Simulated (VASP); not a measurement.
# SrVO3: accuracy against cost in the plane-wave cutoff and precision settings, part 3 of 3

How sensitive are energy and pressure of SrVO3 to the plane-wave cutoff and precision settings? The series runs use LDA. The start is a cell from a database of measured crystal structures.

VASP 6.6.1; LDA, spin-polarised from a ferromagnetic start (one magnetic atom a cell); plane waves and PAW (Sr_sv, V_sv, O).

Still holding for the runs below: Oxides and halides of V are often magnetic insulators, and a metal at this level, without U or exact exchange, may be an artefact.

So far. Step 12 (Precision settings: PREC = Medium): Against the first of the series the energy moves by +1.37 meV an atom and the pressure by -0.06 GPa, after 16 cycles in 19 s. Step 13 (Precision settings: PREC = Normal): Against the first of the series the energy moves by +1.37 meV an atom and the pressure by -0.06 GPa, after 16 cycles in 18 s.

### 14. Precision settings: PREC = Single

The input, INCAR:

```
SYSTEM = SrVO3
PREC = Single
ENCUT = 520
EDIFF = 1E-06
NELM = 100
ISMEAR = -1
SIGMA = 0.05
LREAL = .FALSE.
ALGO = Normal
GGA = CA
NBANDS = 31
ISPIN = 2
MAGMOM = 0 2 0 0 0
LASPH = .TRUE.
LMAXMIX = 4
LORBIT = 11
LWAVE = .FALSE.
LCHARG = .FALSE.
KPAR = 4
ISIF = 2
```

The input, POSCAR:

```
SrVO3
1.0
    3.8409000000      0.0000000000      0.0000000000
    0.0000000000      3.8409000000      0.0000000000
    0.0000000000      0.0000000000      3.8409000000
Sr V O
1 1 3
Direct
    0.5000000000      0.5000000000      0.5000000000
    0.0000000000      0.0000000000      0.0000000000
    0.5000000000      0.0000000000      0.0000000000
    0.0000000000      0.5000000000      0.0000000000
    0.0000000000      0.0000000000      0.5000000000
```

The input, KPOINTS:

```
Automatic mesh
0
Gamma
7 7 7
0 0 0
```

Potentials, in the order of the species: Sr_sv, V_sv and O (PBE family, release 64).

Command:

```console
$ mpirun -np 4 vasp_std
```

The log of the run:

```text
[... set-up lines as in an earlier step ...]
 entering main loop
       N       E                     dE             d eps       ncg     rms          rms(c)
DAV:   1     0.370633814394E+03    0.37063E+03   -0.21301E+04  2480   0.136E+03
DAV:   2    -0.301482729758E+02   -0.40078E+03   -0.38519E+03  2911   0.395E+02
DAV:   3    -0.527295037398E+02   -0.22581E+02   -0.22383E+02  3187   0.971E+01
DAV:   4    -0.533642048500E+02   -0.63470E+00   -0.63259E+00  3525   0.117E+01
[...]
DAV:  14    -0.437928611684E+02    0.29300E-04   -0.55391E-05  2898   0.682E-02    0.298E-02
DAV:  15    -0.437928525539E+02    0.86145E-05   -0.24413E-05  2597   0.426E-02    0.607E-03
DAV:  16    -0.437928528620E+02   -0.30808E-06   -0.16890E-06  2136   0.781E-03
   1 F= -.43792853E+02 E0= -.43787031E+02  d E =-.116428E-01  mag=     0.0001
```

It took 25 s on 4 MPI ranks of AMD EPYC 7R43, shared host; peak memory 0.53 GiB; 76 s of CPU time.

Parts of OUTCAR (step 14):

```text
  Total       -3.3019793     -3.3019793     -3.3019793     -0.0000000      0.0000000      0.0000000
  in kB      -93.3653913    -93.3653913    -93.3653913     -0.0000000      0.0000000      0.0000000
  external PRESSURE =     -93.3653913 kB  Pullay stress =       0.0000000 kB

  FREE ENERGIE OF THE ION-ELECTRON SYSTEM (eV)
  ---------------------------------------------------
  free  energy   TOTEN  =       -43.7928528620 eV

  energy  without entropy=      -43.7812100229  energy(sigma->0) =      -43.78703144

[... 4 parts as in an earlier step ...]

[... 1 further part left out ...]
[key lines of the parts left out:]
E-fermi :   5.7885
```

Against the first of the series the energy moves by +1.36 meV an atom and the pressure by -0.06 GPa, after 16 cycles in 25 s.

### 15. Precision settings: PREC = Accurate

INCAR, as its differences from that of step 14:

```diff
@@ -1,3 +1,3 @@
 SYSTEM = SrVO3
-PREC = Single
+PREC = Accurate
 ENCUT = 520
```

POSCAR is that of step 14.

KPOINTS is that of step 14.

Command:

```console
$ mpirun -np 4 vasp_std
```

The log of the run:

```text
[... set-up lines as in an earlier step ...]
 entering main loop
       N       E                     dE             d eps       ncg     rms          rms(c)
[... 16 cycles as in an earlier step ...]
   1 F= -.43792810E+02 E0= -.43786989E+02  d E =-.116427E-01  mag=     0.0001
```

Elapsed: 27 s, on 4 MPI ranks; peak memory 0.67 GiB; 82 s of CPU time.

From OUTCAR (step 15):

```text
[... 7 parts as in an earlier step ...]

[... 1 further part left out ...]
[key lines of the parts left out:]
E-fermi :   5.7886
```

Against the first of the series the energy moves by +1.37 meV an atom and the pressure by -0.06 GPa, after 16 cycles in 27 s.

### 16. Precision settings: LREAL = Auto

INCAR, as its differences from that of step 15:

```diff
@@ -7,3 +7,3 @@
 SIGMA = 0.05
-LREAL = .FALSE.
+LREAL = Auto
 ALGO = Normal
```

POSCAR is that of step 15.

KPOINTS is that of step 15.

Command:

```console
$ mpirun -np 4 vasp_std
```

The log of the run:

```text
[banner, memory and clock lines left out]
running    4 mpi-ranks, on    1 nodes
[...]
|                                                                             |
|               ----> ADVICE to this user running VASP <----                  |
|                                                                             |
|     You have a (more or less) 'small supercell' and for smaller cells       |
|     it is recommended to use the reciprocal-space projection scheme!        |
|     The real-space optimization is not efficient for small cells and it     |
|     is also less accurate ...                                               |
|     Therefore, set LREAL=.FALSE. in the INCAR file.                         |
|                                                                             |

 [... a notice as in an earlier step ...]

 LDA part: xc-table for (Slater(with rela. corr.)+CA(PZ))
 , standard interpolation
 POSCAR, INCAR and KPOINTS ok, starting setup
[...]
entering main loop
       N       E                     dE             d eps       ncg     rms          rms(c)
DAV:   1     0.370625797156E+03    0.37063E+03   -0.21301E+04  2480   0.136E+03
DAV:   2    -0.301515606953E+02   -0.40078E+03   -0.38518E+03  2911   0.395E+02
DAV:   3    -0.527323025046E+02   -0.22581E+02   -0.22383E+02  3187   0.971E+01
DAV:   4    -0.533670037740E+02   -0.63470E+00   -0.63260E+00  3525   0.117E+01
[...]
DAV:  14    -0.437964013651E+02    0.29204E-04   -0.55240E-05  2898   0.681E-02    0.297E-02
DAV:  15    -0.437963927690E+02    0.85961E-05   -0.24358E-05  2597   0.426E-02    0.606E-03
DAV:  16    -0.437963930770E+02   -0.30797E-06   -0.16865E-06  2129   0.780E-03
   1 F= -.43796393E+02 E0= -.43790572E+02  d E =-.116423E-01  mag=     0.0001
```

The job ended after 42 s (4 MPI ranks; peak memory 0.63 GiB).

OUTCAR, selected parts (step 16):

```text
  Total       -3.3023040     -3.3023040     -3.3023040     -0.0000000      0.0000000     -0.0000000
  in kB      -93.3745737    -93.3745737    -93.3745737     -0.0000000      0.0000000     -0.0000000
  external PRESSURE =     -93.3745737 kB  Pullay stress =       0.0000000 kB

  FREE ENERGIE OF THE ION-ELECTRON SYSTEM (eV)
  ---------------------------------------------------
  free  energy   TOTEN  =       -43.7963930770 eV

  energy  without entropy=      -43.7847508056  energy(sigma->0) =      -43.79057194

[... 4 parts as in an earlier step ...]

[... 1 further part left out ...]
[key lines of the parts left out:]
E-fermi :   5.7887
```

Against PREC = Accurate, on which this run builds, the energy moves by -0.72 meV an atom while the pressure stays within 0.01 GPa, after 16 cycles in 42 s.

### 17. Precision settings: ADDGRID on

INCAR, as its differences from that of step 16:

```diff
@@ -7,3 +7,3 @@
 SIGMA = 0.05
-LREAL = Auto
+LREAL = .FALSE.
 ALGO = Normal
@@ -20 +20,2 @@
 ISIF = 2
+ADDGRID = .TRUE.
```

POSCAR is that of step 16.

KPOINTS is that of step 16.

Command:

```console
$ mpirun -np 4 vasp_std
```

The log of the run:

```text
[... set-up lines as in an earlier step ...]
 entering main loop
       N       E                     dE             d eps       ncg     rms          rms(c)
DAV:   1     0.370633714119E+03    0.37063E+03   -0.21301E+04  2480   0.136E+03
DAV:   2    -0.301480763522E+02   -0.40078E+03   -0.38519E+03  2911   0.395E+02
DAV:   3    -0.527292974846E+02   -0.22581E+02   -0.22383E+02  3187   0.971E+01
DAV:   4    -0.533640076360E+02   -0.63471E+00   -0.63260E+00  3525   0.117E+01
[...]
DAV:  14    -0.437928015901E+02    0.29288E-04   -0.55371E-05  2898   0.682E-02    0.298E-02
DAV:  15    -0.437927929753E+02    0.86148E-05   -0.24402E-05  2597   0.426E-02    0.606E-03
DAV:  16    -0.437927932845E+02   -0.30920E-06   -0.16893E-06  2136   0.781E-03
   1 F= -.43792793E+02 E0= -.43786972E+02  d E =-.116427E-01  mag=     0.0001
```

Wall time 40 s (4 MPI ranks); peak memory 0.98 GiB; 2.1 min of CPU time.

From OUTCAR (step 17):

```text
  Total       -3.3035296     -3.3035296     -3.3035296      0.0000000      0.0000000     -0.0000000
  in kB      -93.4092295    -93.4092295    -93.4092295      0.0000000      0.0000000     -0.0000000
  external PRESSURE =     -93.4092295 kB  Pullay stress =       0.0000000 kB

  FREE ENERGIE OF THE ION-ELECTRON SYSTEM (eV)
  ---------------------------------------------------
  free  energy   TOTEN  =       -43.7927932845 eV

  energy  without entropy=      -43.7811505505  energy(sigma->0) =      -43.78697192

[... 4 parts as in an earlier step ...]

[... 1 further part left out ...]
[key lines of the parts left out:]
E-fermi :   5.7886
```

Against PREC = Accurate, on which this run builds, the energy stays within 0.01 meV an atom and the pressure within 0.01 GPa, after 16 cycles in 40 s.

### 18. Precision settings: LASPH off

INCAR, as its differences from that of step 17:

```diff
@@ -13,3 +13,3 @@
 MAGMOM = 0 2 0 0 0
-LASPH = .TRUE.
+LASPH = .FALSE.
 LMAXMIX = 4
@@ -20,2 +20 @@
 ISIF = 2
-ADDGRID = .TRUE.
```

POSCAR is that of step 17.

KPOINTS is that of step 17.

Command:

```console
$ mpirun -np 4 vasp_std
```

The log of the run:

```text
[... set-up lines as in an earlier step ...]
 entering main loop
       N       E                     dE             d eps       ncg     rms          rms(c)
[... 1 cycle as in an earlier step ...]
DAV:   2    -0.301481065130E+02   -0.40078E+03   -0.38519E+03  2911   0.395E+02
DAV:   3    -0.527293286036E+02   -0.22581E+02   -0.22383E+02  3187   0.971E+01
DAV:   4    -0.533640387534E+02   -0.63471E+00   -0.63260E+00  3525   0.117E+01
DAV:   5    -0.533777902888E+02   -0.13752E-01   -0.13751E-01  3022   0.130E+00    0.407E+01
[...]
DAV:  14    -0.437928127910E+02    0.29289E-04   -0.55373E-05  2891   0.682E-02    0.298E-02
DAV:  15    -0.437928041820E+02    0.86090E-05   -0.24425E-05  2597   0.426E-02    0.607E-03
DAV:  16    -0.437928044915E+02   -0.30950E-06   -0.16871E-06  2142   0.780E-03
   1 F= -.43792804E+02 E0= -.43786983E+02  d E =-.116427E-01  mag=     0.0001
```

Wall time 26 s (4 MPI ranks); peak memory 0.65 GiB; 79 s of CPU time.

From OUTCAR (step 18):

```text
  Total       -3.3034705     -3.3034705     -3.3034705      0.0000000     -0.0000000      0.0000000
  in kB      -93.4075586    -93.4075586    -93.4075586      0.0000000     -0.0000000      0.0000000
  external PRESSURE =     -93.4075586 kB  Pullay stress =       0.0000000 kB

 POSITION                                       TOTAL-FORCE (eV/Angst)
 -----------------------------------------------------------------------------------
      1.92045      1.92045      1.92045         0.000000      0.000000      0.000000
      0.00000      0.00000      0.00000         0.000000      0.000000      0.000000
      1.92045      0.00000      0.00000         0.000000      0.000000      0.000000
      0.00000      1.92045      0.00000         0.000000      0.000000      0.000000
      0.00000      0.00000      1.92045         0.000000      0.000000      0.000000
 -----------------------------------------------------------------------------------
    total drift:                               -0.000000     -0.000000      0.000000

  FREE ENERGIE OF THE ION-ELECTRON SYSTEM (eV)
  ---------------------------------------------------
  free  energy   TOTEN  =       -43.7928044915 eV

  energy  without entropy=      -43.7811617704  energy(sigma->0) =      -43.78698313

[... 3 parts as in an earlier step ...]

[... 1 further part left out ...]
[key lines of the parts left out:]
E-fermi :   5.7886
```

Against PREC = Accurate, on which this run builds, the energy stays within 0.01 meV an atom and the pressure within 0.01 GPa, after 16 cycles in 26 s.

### 19. The precision settings series as a table

This step: convergence of LDA results with the precision; plane waves and PAW (VASP 6.6.1).

No new run; the numbers come from the runs before.

Differences are taken from the run with PREC = Normal. Results of the series, by row:

| setting | status | energy less the reference (meV/atom) | pressure (GPa) | moment (μB) | SCF cycles | wall time (s) |
| --- | --- | --- | --- | --- | --- | --- |
| PREC = Low | converged | -1.369 | -9.279 | 1.00e-4 | 16 | 21 |
| PREC = Medium | converged | -0.00345 | -9.338 | 1.00e-4 | 16 | 18.8 |
| PREC = Normal | converged | 0 | -9.34 | 1.00e-4 | 16 | 18.2 |
| PREC = Single | converged | -0.008294 | -9.337 | 1.00e-4 | 16 | 25 |
| PREC = Accurate | converged | 2.88e-4 | -9.341 | 1.00e-4 | 16 | 27 |
| LREAL = Auto | converged | -0.7164 | -9.337 | 1.00e-4 | 16 | 42 |
| ADDGRID = .TRUE. | converged | 0.00361 | -9.341 | 1.00e-4 | 16 | 40 |
| LASPH = .FALSE. | converged | 0.001368 | -9.341 | 1.00e-4 | 16 | 26 |

### 20. Summary of results

* plane-wave cutoff from which the energy stays within 10 meV/atom of the reference: ENCUT = 360
* plane-wave cutoff from which the energy stays within 1 meV/atom of the reference: ENCUT = 640
* plane-wave cutoff from which the pressure stays within 0.2 GPa of the reference: none before the reference itself
* spread of the pressure over the plane-wave cutoff: 109 GPa
* spread of the energy over the plane-wave cutoff: 106 meV/atom
* spread of the pressure over the precision settings: 0.0623 GPa
* spread of the energy over the precision settings: 1.37 meV/atom

In words: From ENCUT = 640 on, the energy stays within 1 meV an atom of the reference, at 63 % of its time. The pressure doesn't settle within 0.2 GPa before the reference. These cutoffs are 0.6 to 2 times the default of the data sets, about 400 eV; at the default the run is off by -3.6 meV an atom, -6.18 GPa, and at 1.3 times by +1.7 meV an atom, -0.03 GPa. Energy differences between like cells converge faster than these totals. Among the precision settings, PREC = Low moves the energy most against PREC = Accurate (-1.4 meV an atom), and PREC = Low the pressure (+0.06 GPa). The fastest converged run is PREC = Normal, at 18 s against 27 s; on a shared host such times are rough. LREAL = Auto is slower here: projection in real space pays only in large cells. LASPH acts on gradient terms inside the spheres, which LDA lacks, so this test can't show its weight. Differences are taken from the run with ENCUT = 800, which is itself not the exact limit. Forces vanish by symmetry in this cell, so the series can't test them. The runs at ENCUT = 240; ENCUT = 300; ENCUT = 360; ENCUT = 400 are over 30 meV an atom or 2 GPa off and describe the material poorly.

[Lines on the potential files, build, host, timing and source positions are cut from VASP's logs without a mark.]

[Logs are printed without paths, hosts, clocks, repeated set-up lines and the standing remarks that a program may print on its own settings, such as how far it seeks lower states.]

[Hosts, paths, dates, database ids (printed as entryN), source tags and the programs' standing remarks are cut or masked in the printed files.]

[A measured line is paired with the nearest computed mode of its activity, which favours agreement.]

[In band tables of VASP the shares of atoms and orbitals are scaled to a sum of 1 inside the atoms' spheres.]
